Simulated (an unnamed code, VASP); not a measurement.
# MgF2 (Sellaite): VASP beside the unnamed code

One calculation is typed for both programs; each brings its own data sets. How far apart do they land? The cell is taken from a series of runs on this material, whose earlier steps may have relaxed, scaled, displaced or heated it; both programs get it as it stands.

Main program and level: unnamed code; plane waves, with VASP 6.6.1 beside it; PBE0.

**1. The structure**

The structure is tetragonal, space group P4_2/mnm (No. 136). The conventional cell has a = 4.625 Å, b = 4.625 Å, c = 3.052 Å, α = 90.00°, β = 90.00°, γ = 90.00°. Mg has 6 F at 1.98 to 2.00 Å nearest. Nearest to F lie 3 Mg at 1.98 to 2.00 Å. Farther neighbours and most contacts between anions are not listed.

**2. The unnamed code: single point, PBE0**

The unnamed code runs on its default PAW (the set named soft_2) files.

With cell and atoms fixed, the geometry can't cause a difference; cores, projectors, grids and the points listed under the comparison can.

input.yaml reads:

```yaml
crystal:
  lattice:
    - [4.625, 0.0, 0.0]
    - [0.0, 4.625, 0.0]
    - [0.0, 0.0, 3.052]
  atoms:
    - { symbol: Mg, position: [0.5, 0.5, 0.5] }
    - { symbol: Mg, position: [0.0, 0.0, 0.0] }
    - { symbol: F, position: [0.8026982717, 0.1973017283, 0.5] }
    - { symbol: F, position: [0.6973017283, 0.6973017283, 0.0] }
    - { symbol: F, position: [0.1973017283, 0.8026982717, 0.5] }
    - { symbol: F, position: [0.3026982717, 0.3026982717, 0.0] }
kpoints:
  mp_grid: { grid: [3, 3, 5] }
scf:
  occupations: { method: fixed }
hamiltonian:
  xc: pbe0
output:
  efg: { quadrupole_moments_barn: { Mg: 0.1994 } }
```

Launch:

```bash
dft run input.yaml --threads 2 --pin off --max-ram 4096MiB --backend cpu --events-out ev --progress --plain --runs-dir out
```

Numbers of over 12 decimals in the logs are rounded to 6 here.

Output:

```text
Engine: dft, aarch64-unknown-linux-gnu
Pseudopotentials: kind: paw
Pseudopotential: Mg, paw, valence charge 10, recommended cutoff 420 eV (normal), Mg.paw
Pseudopotential: F, paw, valence charge 7, recommended cutoff 420 eV (normal), F.paw
Functional definition: PBE0
  parameter a = 0.25
  parameter kappa = 0.804
  parameter beta = 0.066725
  exchange = (1 - a)*pbe_x(kappa = kappa, mu = beta*pi^2/3) + a*exact_x
  correlation = pbe_c(beta = beta)
davidson cushion auto → on  (no smearing: the cushion is to keep the highest requested band from converging to the state above it; pin scf.eigensolver.cushion to override)
Crystal: 6 atoms, lattice volume = 65.284 Å³
Basis set: ecut = 420 eV, 1259 PW (Γ)
Bands: 30, of which v1, the nominal top of the filled ones, is band 24 counted from 1 (23 counted from 0)
Symmetry: 16 space group operations
Space group: P42/mnm (ITA 136), of the structure as read, at distance tolerance 4.0e-5 Å
k-points: 9 of 45
Non-local potential: Mg, projectors of the file, l = 0: 3, l = 1: 2, l = 2: 1
Non-local potential: F, projectors of the file, l = 0: 2, l = 1: 2, l = 2: 1
PAW form: soft (Blöchl's): semilocal exchange-correlation on the pseudo side does not see the compensation charge
PAW frozen core: Mg, regenerated for the run's functional, and the local potential with it (the file was generated under x = pbe(κ = 0.804, μ = 0.219515), c = pbe(β = 0.066725))
PAW frozen core: F, regenerated for the run's functional, and the local potential with it (the file was generated under x = pbe(κ = 0.804, μ = 0.219515), c = pbe(β = 0.066725))
PAW one-centre angular grid: Mg, 110 points (default); XC on 64 Gauss nodes
PAW one-centre angular grid: F, 110 points (default); XC on 64 Gauss nodes
Initial density: superposition of atomic densities (neutral atoms: chi_scale 0, normalization atom), corrected by the library's trained network
Initial wavefunctions: pseudopotential atomic-orbital guess
Functional: x = pbe(κ = 0.804, μ = 0.219515), c = pbe(β = 0.066725), warm-up for x = 0.75 pbe(κ = 0.804, μ = 0.219515) + 0.25 exact, c = pbe(β = 0.066725)
SCF iter   1: F=—  HF=-7091.073046 eV  |F-HF|=—  |Δ(HF+E_count)|=         —  Δρ=7.35e-4  dr2=1.99e-4  ethr=1.77e-3  ⟨swp⟩=2.0  Hψ=1814  notcnv=0
preconditioner: auto → none  [insulator: Δε(μ)=7.122 eV  Ē_g=19.747 eV  n_scr=18 (ndim 8)  ℏωp=26.0 eV  f_vac=0.092]
SCF iter   2: F=-7091.073580 eV  HF=-7091.073442 eV  |F-HF|=1.39e-4  |Δ(HF+E_count)|=   3.95e-4  Δρ=3.40e-4  dr2=3.85e-5  ethr=4.15e-7  ⟨swp⟩=5.1  Hψ=825  notcnv=0
SCF 1 stopped early in 2 iterations: F = -7091.073580 eV  dr2 = 3.85e-5
  greatest PAW one-centre occupation: 1.000 electrons in one spin orbital (limit 2), on the Mg atom at site 1 (counted from 0), in its partial waves of l = 0
Initial density: handed on by an earlier stage of this run
Initial wavefunctions: those handed on with the density
Functional: x = 0.75 pbe(κ = 0.804, μ = 0.219515) + 0.25 exact, c = pbe(β = 0.066725)
Frozen-core exchange: fock
SCF iter   1: F=—  HF=-7092.055404 eV  |F-HF|=—  |Δ(HF+E_count)|=         —  Δρ=7.80e-3  dr2=3.30e-2  ethr=8.02e-7  ⟨swp⟩=6.7  Hψ=1318  notcnv=0
preconditioner: auto → none  [insulator: Δε(μ)=10.253 eV  Ē_g=23.470 eV  n_scr=18 (ndim 8)  ℏωp=26.0 eV  f_vac=0.092]
SCF iter   2: F=—  HF=-7092.045277 eV  |F-HF|=—  |Δ(HF+E_count)|=   1.01e-2  Δρ=4.45e-3  dr2=4.55e-3  ethr=8.02e-7  ⟨swp⟩=4.1  Hψ=1023  notcnv=0
SCF iter   3: F=—  HF=-7092.056336 eV  |F-HF|=—  |Δ(HF+E_count)|=   1.11e-2  Δρ=1.95e-3  dr2=1.90e-3  ethr=8.02e-7  ⟨swp⟩=3.9  Hψ=882  notcnv=0
SCF iter   4: F=—  HF=-7092.055769 eV  |F-HF|=—  |Δ(HF+E_count)|=   5.67e-4  Δρ=4.07e-4  dr2=1.09e-4  ethr=8.02e-7  ⟨swp⟩=3.0  Hψ=825  notcnv=0
SCF iter   5: F=—  HF=-7092.055942 eV  |F-HF|=—  |Δ(HF+E_count)|=   1.73e-4  Δρ=2.86e-4  dr2=4.10e-5  ethr=1.58e-7  ⟨swp⟩=3.8  Hψ=659  notcnv=0
iter 6 solved again at ethr=5.88e-10 eV; its pass at ethr=7.69e-8 eV (dr2=2.82e-7 eV) is discarded
SCF iter   6: F=-7092.055931 eV  HF=-7092.055931 eV  |F-HF|=1.37e-7  |Δ(HF+E_count)|=   1.12e-5  Δρ=3.44e-5  dr2=4.36e-6  ethr=5.88e-10  ⟨swp⟩=3.7  Hψ=1442  notcnv=0
SCF 2 stopped early in 6 iterations: F = -7092.055931 eV  dr2 = 4.36e-6
hybrid outer 1: dexx = +1.325e-2 eV, tail = 1.30e-4 eV
Frozen-core exchange: fock
SCF iter   1: F=—  HF=-7092.056365 eV  |F-HF|=—  |Δ(HF+E_count)|=         —  Δρ=6.39e-5  dr2=2.07e-6  ethr=1.35e-6  ⟨swp⟩=2.7  Hψ=604  notcnv=0
preconditioner: auto → none  [insulator: Δε(μ)=10.213 eV  Ē_g=23.414 eV  n_scr=18 (ndim 8)  ℏωp=26.0 eV  f_vac=0.107]
SCF iter   2: F=—  HF=-7092.056365 eV  |F-HF|=—  |Δ(HF+E_count)|=   2.89e-8  Δρ=4.28e-5  dr2=6.30e-7  ethr=4.11e-9  ⟨swp⟩=4.2  Hψ=888  notcnv=0
iter 3 solved again at ethr=6.99e-11 eV; its pass at ethr=1.23e-9 eV (dr2=3.36e-8 eV) is discarded
SCF iter   3: F=-7092.056365 eV  HF=-7092.056365 eV  |F-HF|=4.82e-8  |Δ(HF+E_count)|=   1.00e-7  Δρ=1.44e-5  dr2=3.72e-8  ethr=6.99e-11  ⟨swp⟩=2.2  Hψ=1319  notcnv=0
SCF 3 converged in 3 iterations: F = -7092.056365 eV  dr2 = 3.72e-8
hybrid outer 2: dexx = +9.105e-7 eV, tail = 1.30e-7 eV, Δε = 2.83e-3 eV (about 1.83e-4 eV left of the loop's levels)
hybrid SCF converged: 2 outer / 9 inner (+2 warm-up), last move |dexx| = 9.10e-7 eV, tail = 1.30e-7 eV
Stability not checked: this state was not tested for a lower state beside it, because the functional holds exact exchange (a hybrid, or Hartree-Fock), whose exchange loop this test does not read (fock_operator; see scf.lower_state_search)
Free energy (F): -7092.056366 eV
Frozen-core exchange: fock
Harris-Foulkes:  -7092.056366 eV  (|F-HF|=4.82e-8)
Internal energy: -7092.056366 eV  (E = F + TS)
E sigma→0 (E₀):  -7092.056366 eV
Fermi energy:    0.240624 eV
--- Per-component energies (eV) ---
  E_band       = -975.662791
  E_kinetic    = 994.760085
  E_local      = -5313.327810  (includes V_loc(G=0)·N_el)
  E_nonlocal   = 477.734315
  E_hartree    = 1919.551765
  E_xc         = -294.072736
  E_vxc        = -377.285198  (∫ρ·V_xc dr)
  E_exx        = -231.083088  (= α·E_x^exact, valence–valence)
  E_paw        = -1245.476209  (= ΣΔE_a)
  E_vpaw       = -134.497347  (= ΣTr[D̂ρ^β])
  E_aug_tail   = 0.008311  (compensation charges beyond the density's cutoff)
  E_ewald      = -3399.967537
  E_core_change = -0.183463  (= ΣΔE_core)
  E_smearing   = -0.000000  (= −TS)
  E_closure    = -0.000000  (closes the sum)
  Σ components = -7092.056366   (vs F -7092.056366, Δ=1.82e-12)
--- PAW observables at the nuclei: V_zz in 10²¹ V/m², potentials from the cell's mean, atoms counted from 1 ---
  atom   1  Mg V_zz =    +0.740462   η = 0.1375   by run symmetry: allowed   C_q = +3.5701 MHz
            electrostatic potential = -1100.890546 V   contact ρ = none
  atom   2  Mg V_zz =    +0.740462   η = 0.1375   by run symmetry: allowed   C_q = +3.5701 MHz
            electrostatic potential = -1100.890546 V   contact ρ = none
  atom   3  F  V_zz =    -4.954725   η = 0.3546   by run symmetry: allowed
            electrostatic potential = -736.220425 V   contact ρ = none
  atom   4  F  V_zz =    -4.954725   η = 0.3546   by run symmetry: allowed
            electrostatic potential = -736.220425 V   contact ρ = none
  atom   5  F  V_zz =    -4.954725   η = 0.3546   by run symmetry: allowed
            electrostatic potential = -736.220425 V   contact ρ = none
  atom   6  F  V_zz =    -4.954725   η = 0.3546   by run symmetry: allowed
            electrostatic potential = -736.220425 V   contact ρ = none
--- Band table (eV; the first three rows and the last of 9) ---
  k-point 0: bands = [... 20 lower, -0.4300, -0.0502, -0.0502, 0.2406, 10.4527]
  k-point 1: bands = [... 20 lower, -1.0898, -0.1935, -0.1935, 0.0355, 11.5865]
  k-point 2: bands = [... 20 lower, -1.2633, -0.5597, -0.5441, -0.5441, 14.0396]
  k-point 8: bands = [... 20 lower, -0.6462, -0.4582, -0.3615, -0.2716, 15.2614]
  guard bands above this table: 5 of the run's 30 bands. The solve was not asked for them (output.publish_guard_bands: true or output.eigenvalues: true publishes all)
```

Run time: 7.2 s. Hardware: 2 threads of Arm Neoverse V2, shared host; peak memory 0.72 GiB.

**3. VASP: single point, PBE0**

The same cell, functional and mesh now go to VASP, with its own data sets.

Lines of VASP's logs that name or quote its potential files are left out.

The run reads the wave functions of an earlier VASP run, which isn't shown here.

INCAR reads:

```
SYSTEM = MgF2
PREC = Accurate
ENCUT = 520
EDIFF = 1E-06
NELM = 100
ISMEAR = 0
SIGMA = 0.01
LREAL = .FALSE.
ALGO = Normal
LHFCALC = .TRUE.
AEXX = 0.25
GGA = PE
LASPH = .TRUE.
NBANDS = 22
PRECFOCK = Fast
LORBIT = 11
LWAVE = .FALSE.
LCHARG = .FALSE.
KPAR = 4
NCORE = 2
ISIF = 2
```

POSCAR reads:

```
MgF2
1.0
    4.6250000000      0.0000000000      0.0000000000
    0.0000000000      4.6250000000      0.0000000000
    0.0000000000      0.0000000000      3.0520000000
Mg F
2 4
Direct
    0.5000000000      0.5000000000      0.5000000000
    0.0000000000      0.0000000000      0.0000000000
    0.8026982717      0.1973017283      0.5000000000
    0.6973017283      0.6973017283      0.0000000000
    0.1973017283      0.8026982717      0.5000000000
    0.3026982717      0.3026982717      0.0000000000
```

KPOINTS reads:

```
Automatic mesh
0
Gamma
3 3 5
0 0 0
```

The projector-augmented-wave data sets are Mg and F (PBE family, release 64).

Launch:

```bash
mpirun -np 8 vasp_std
```

Output:

```text
[banner, memory and clock lines left out]
running    8 mpi-ranks, on    1 nodes
 distrk:  each k-point on    2 cores,    4 groups
 distr:  one band on    2 cores,    1 groups

 POSCAR found type information on POSCAR MgF
 POSCAR found :  2 types and       6 ions
 LDA part: xc-table for (Slater+PW92), standard interpolation
 found WAVECAR, reading the header
 POSCAR, INCAR and KPOINTS ok, starting setup
 FFT: planning ... GRIDC
 FFT: planning ... GRID_SOFT
 FFT: planning ... GRID
 reading WAVECAR
 the WAVECAR file was read successfully
 initial charge from wavefunction
 entering main loop
       N       E                     dE             d eps       ncg     rms          rms(c)
DAV:   1    -0.397544886765E+02   -0.39754E+02   -0.49914E-01   396   0.671E+00    0.544E-01
DAV:   2    -0.397572957924E+02   -0.28071E-02   -0.18021E-02   456   0.105E+00    0.338E-01
DAV:   3    -0.397549488202E+02    0.23470E-02   -0.54103E-03   462   0.544E-01    0.215E-01
DAV:   4    -0.397547526104E+02    0.19621E-03   -0.50173E-04   480   0.153E-01    0.146E-01
DAV:   5    -0.397546108574E+02    0.14175E-03   -0.52930E-05   492   0.832E-02    0.824E-02
DAV:   6    -0.397545662621E+02    0.44595E-04   -0.29566E-05   480   0.618E-02    0.448E-02
DAV:   7    -0.397545528643E+02    0.13398E-04   -0.57177E-06   474   0.275E-02    0.260E-02
DAV:   8    -0.397545485857E+02    0.42786E-05   -0.22749E-06   352   0.152E-02    0.158E-02
DAV:   9    -0.397545474643E+02    0.11214E-05   -0.11112E-06   324   0.110E-02    0.962E-03
DAV:  10    -0.397545472366E+02    0.22762E-06   -0.36332E-07   300   0.669E-03
   1 F= -.39754547E+02 E0= -.39754547E+02  d E =-.975115E-16
```

From OUTCAR (step 3):

```text
ion  position               nearest neighbor table
   1  0.500  0.500  0.500-   3 1.98   5 1.98   4 2.00   6 2.00   4 2.00   6 2.00   2 3.61   2 3.61
                             2 3.61   2 3.61   2 3.61   2 3.61   2 3.61   2 3.61
   2  0.000  0.000  0.000-   4 1.98   6 1.98   5 2.00   3 2.00   3 2.00   5 2.00   1 3.61   1 3.61
                             1 3.61   1 3.61   1 3.61   1 3.61   1 3.61   1 3.61
   3  0.803  0.197  0.500-   1 1.98   2 2.00   2 2.00
   4  0.697  0.697  0.000-   2 1.98   1 2.00   1 2.00
   5  0.197  0.803  0.500-   1 1.98   2 2.00   2 2.00
   6  0.303  0.303  0.000-   2 1.98   1 2.00   1 2.00

  LATTYP: Found a simple tetragonal cell.
 ALAT       =     4.6250000000
 C/A-ratio  =     0.6598918919

 Subroutine GETGRP returns: Found 16 space group operations
 (whereof  8 operations were pure point group operations)

The static configuration has the point symmetry D_2h.
 The point group associated with its full space group is D_4h.

 Found      9 irreducible k-points:

   k-points           NKPTS =      9   k-points in BZ     NKDIM =     45   number of bands    NBANDS=     22

   dimension x,y,z NGX =    36 NGY =   36 NGZ =   24
   dimension x,y,z NGXF=    72 NGYF=   72 NGZF=   48

   ENCUT  =  520.0 eV  38.22 Ry    6.18 a.u.   8.60  8.60  5.67*2*pi/ulx,y,z

   NELECT =      32.0000    total number of electrons

 k-points in reciprocal lattice and weights: Automatic mesh
   0.00000000  0.00000000  0.00000000       0.022
   0.33333333  0.00000000  0.00000000       0.089
   0.33333333  0.33333333  0.00000000       0.089
   0.00000000  0.00000000  0.20000000       0.044
   0.33333333  0.00000000  0.20000000       0.178
   0.33333333  0.33333333  0.20000000       0.178
   0.00000000  0.00000000  0.40000000       0.044
   0.33333333  0.00000000  0.40000000       0.178
   0.33333333  0.33333333  0.40000000       0.178

  exchange ACFDT corr.  =         0.00000000  see jH, gK, PRB 81, 115126

 average (electrostatic) potential at core
       1 -33.3831       2 -33.3831       3 -69.8475       4 -69.8475       5 -69.8475
       6 -69.8475

 E-fermi :  -3.3549

 k-point     1 :       0.0000    0.0000    0.0000
  band No.  band energies     occupation
    ...
     12      -4.6173      2.00000
     13      -4.0811      2.00000
     14      -3.6984      2.00000
     15      -3.6984      2.00000
     16      -3.4077      2.00000
     17       6.7517      0.00000
     18      12.0182      0.00000
     19      12.0182      0.00000
     20      13.4990      0.00000
     21      14.2986      0.00000
    ...

 k-point     2 :       0.3333    0.0000    0.0000
  band No.  band energies     occupation
    ...
     12      -4.5363      2.00000
     13      -4.4855      2.00000
     14      -4.2170      2.00000
     15      -3.7773      2.00000
     16      -3.6521      2.00000
     17       8.0218      0.00000
     18      10.4815      0.00000
     19      12.6945      0.00000
     20      13.6473      0.00000
     21      15.1208      0.00000
    ...

 k-point     3 :       0.3333    0.3333    0.0000
  band No.  band energies     occupation
    ...
     12      -4.6570      2.00000
     13      -4.4553      2.00000
     14      -4.3698      2.00000
     15      -4.0336      2.00000
     16      -3.8564      2.00000
     17       9.0713      0.00000
     18      11.2578      0.00000
     19      11.2641      0.00000
     20      12.9303      0.00000
     21      15.9629      0.00000
    ...

  Total        0.1205987      0.1205987     -0.0100194      0.0000000      0.0000000      0.0000000
  in kB        2.9596839      2.9596839     -0.2458922      0.0000000      0.0000000      0.0000000
  external PRESSURE =       1.8911585 kB  Pullay stress =       0.0000000 kB

  energy-cutoff  :      520.00
  volume of cell :       65.28
      direct lattice vectors                 reciprocal lattice vectors
     4.625000000  0.000000000  0.000000000     0.216216216  0.000000000  0.000000000
     0.000000000  4.625000000  0.000000000     0.000000000  0.216216216  0.000000000
     0.000000000  0.000000000  3.052000000     0.000000000  0.000000000  0.327653997

 POSITION                                       TOTAL-FORCE (eV/Angst)
 -----------------------------------------------------------------------------------
      2.31250      2.31250      1.52600         0.000000      0.000000      0.000000
      0.00000      0.00000      0.00000         0.000000      0.000000      0.000000
      3.71248      0.91252      1.52600         0.030052     -0.030052      0.000000
      3.22502      3.22502      0.00000        -0.030052     -0.030052      0.000000
      0.91252      3.71248      1.52600        -0.030052      0.030052      0.000000
      1.39998      1.39998      0.00000         0.030052      0.030052      0.000000
 -----------------------------------------------------------------------------------
    total drift:                               -0.000000      0.000000      0.000000

  FREE ENERGIE OF THE ION-ELECTRON SYSTEM (eV)
  ---------------------------------------------------
  free  energy   TOTEN  =       -39.7545472366 eV

  energy  without entropy=      -39.7545472366  energy(sigma->0) =      -39.75454724

 total charge
# of ion       s       p       d       tot
------------------------------------------
    1        0.119   0.155   0.074   0.348
    2        0.119   0.155   0.074   0.348
    3        1.739   4.461   0.000   6.200
    4        1.739   4.461   0.000   6.200
    5        1.739   4.461   0.000   6.200
    6        1.739   4.461   0.000   6.200
--------------------------------------------------
tot          7.196  18.154   0.149  25.498

[... 3 further parts left out ...]
```

The k-mesh is coarse for unscreened exact exchange, which converges slowly with it.

**4. Comparison**

Known differences besides the potentials themselves: exact exchange at q = 0 is treated differently, which shows on coarse meshes; VASP keeps PBE cores, the unnamed code makes them for the functional; fixed occupations in the unnamed code, narrow Gaussian smearing in VASP; the data sets hold 48 valence electrons in the unnamed code (on its default PAW (the set named soft_2) files) and 32 in VASP; the cutoff is 420 eV in the unnamed code and 520 eV in VASP; VASP takes a coarser grid for exact exchange (PRECFOCK = Fast). Total energies have different zeros and are not compared.

Compared:

```tsv
quantity	unnamed code	VASP	difference
gap on the k mesh (eV)	10.212	10.159	+0.053
```

A gap on the mesh is an upper bound, since the band edges may lie between its points.

**5. What came out**

* difference in gap on the k mesh (single point, PBE0): 0.053 eV

What this shows: The difference in gap on the k mesh is 0.053 eV (single point, PBE0), within the 0.08 eV picked in this series as the mark of a large difference. The data sets hold unlike numbers of valence electrons (48 in the unnamed code and 32 in VASP), so part of the differences may come from the potentials. Such differences can come from data sets, numerical settings and the points named under the comparisons, not from the functional's error against experiment.

[Lines on the potential files, build, host, timing and source positions are cut from VASP's logs without a mark.]

[Logs are printed without paths, hosts, clocks, repeated set-up lines and the standing remarks that a program may print on its own settings, such as how far it seeks lower states.]

[Hosts, paths, dates, database ids (printed as entryN), source tags and the programs' standing remarks are cut or masked in the printed files.]

[VASP runs that did not converge can be left out without a line of their own.]
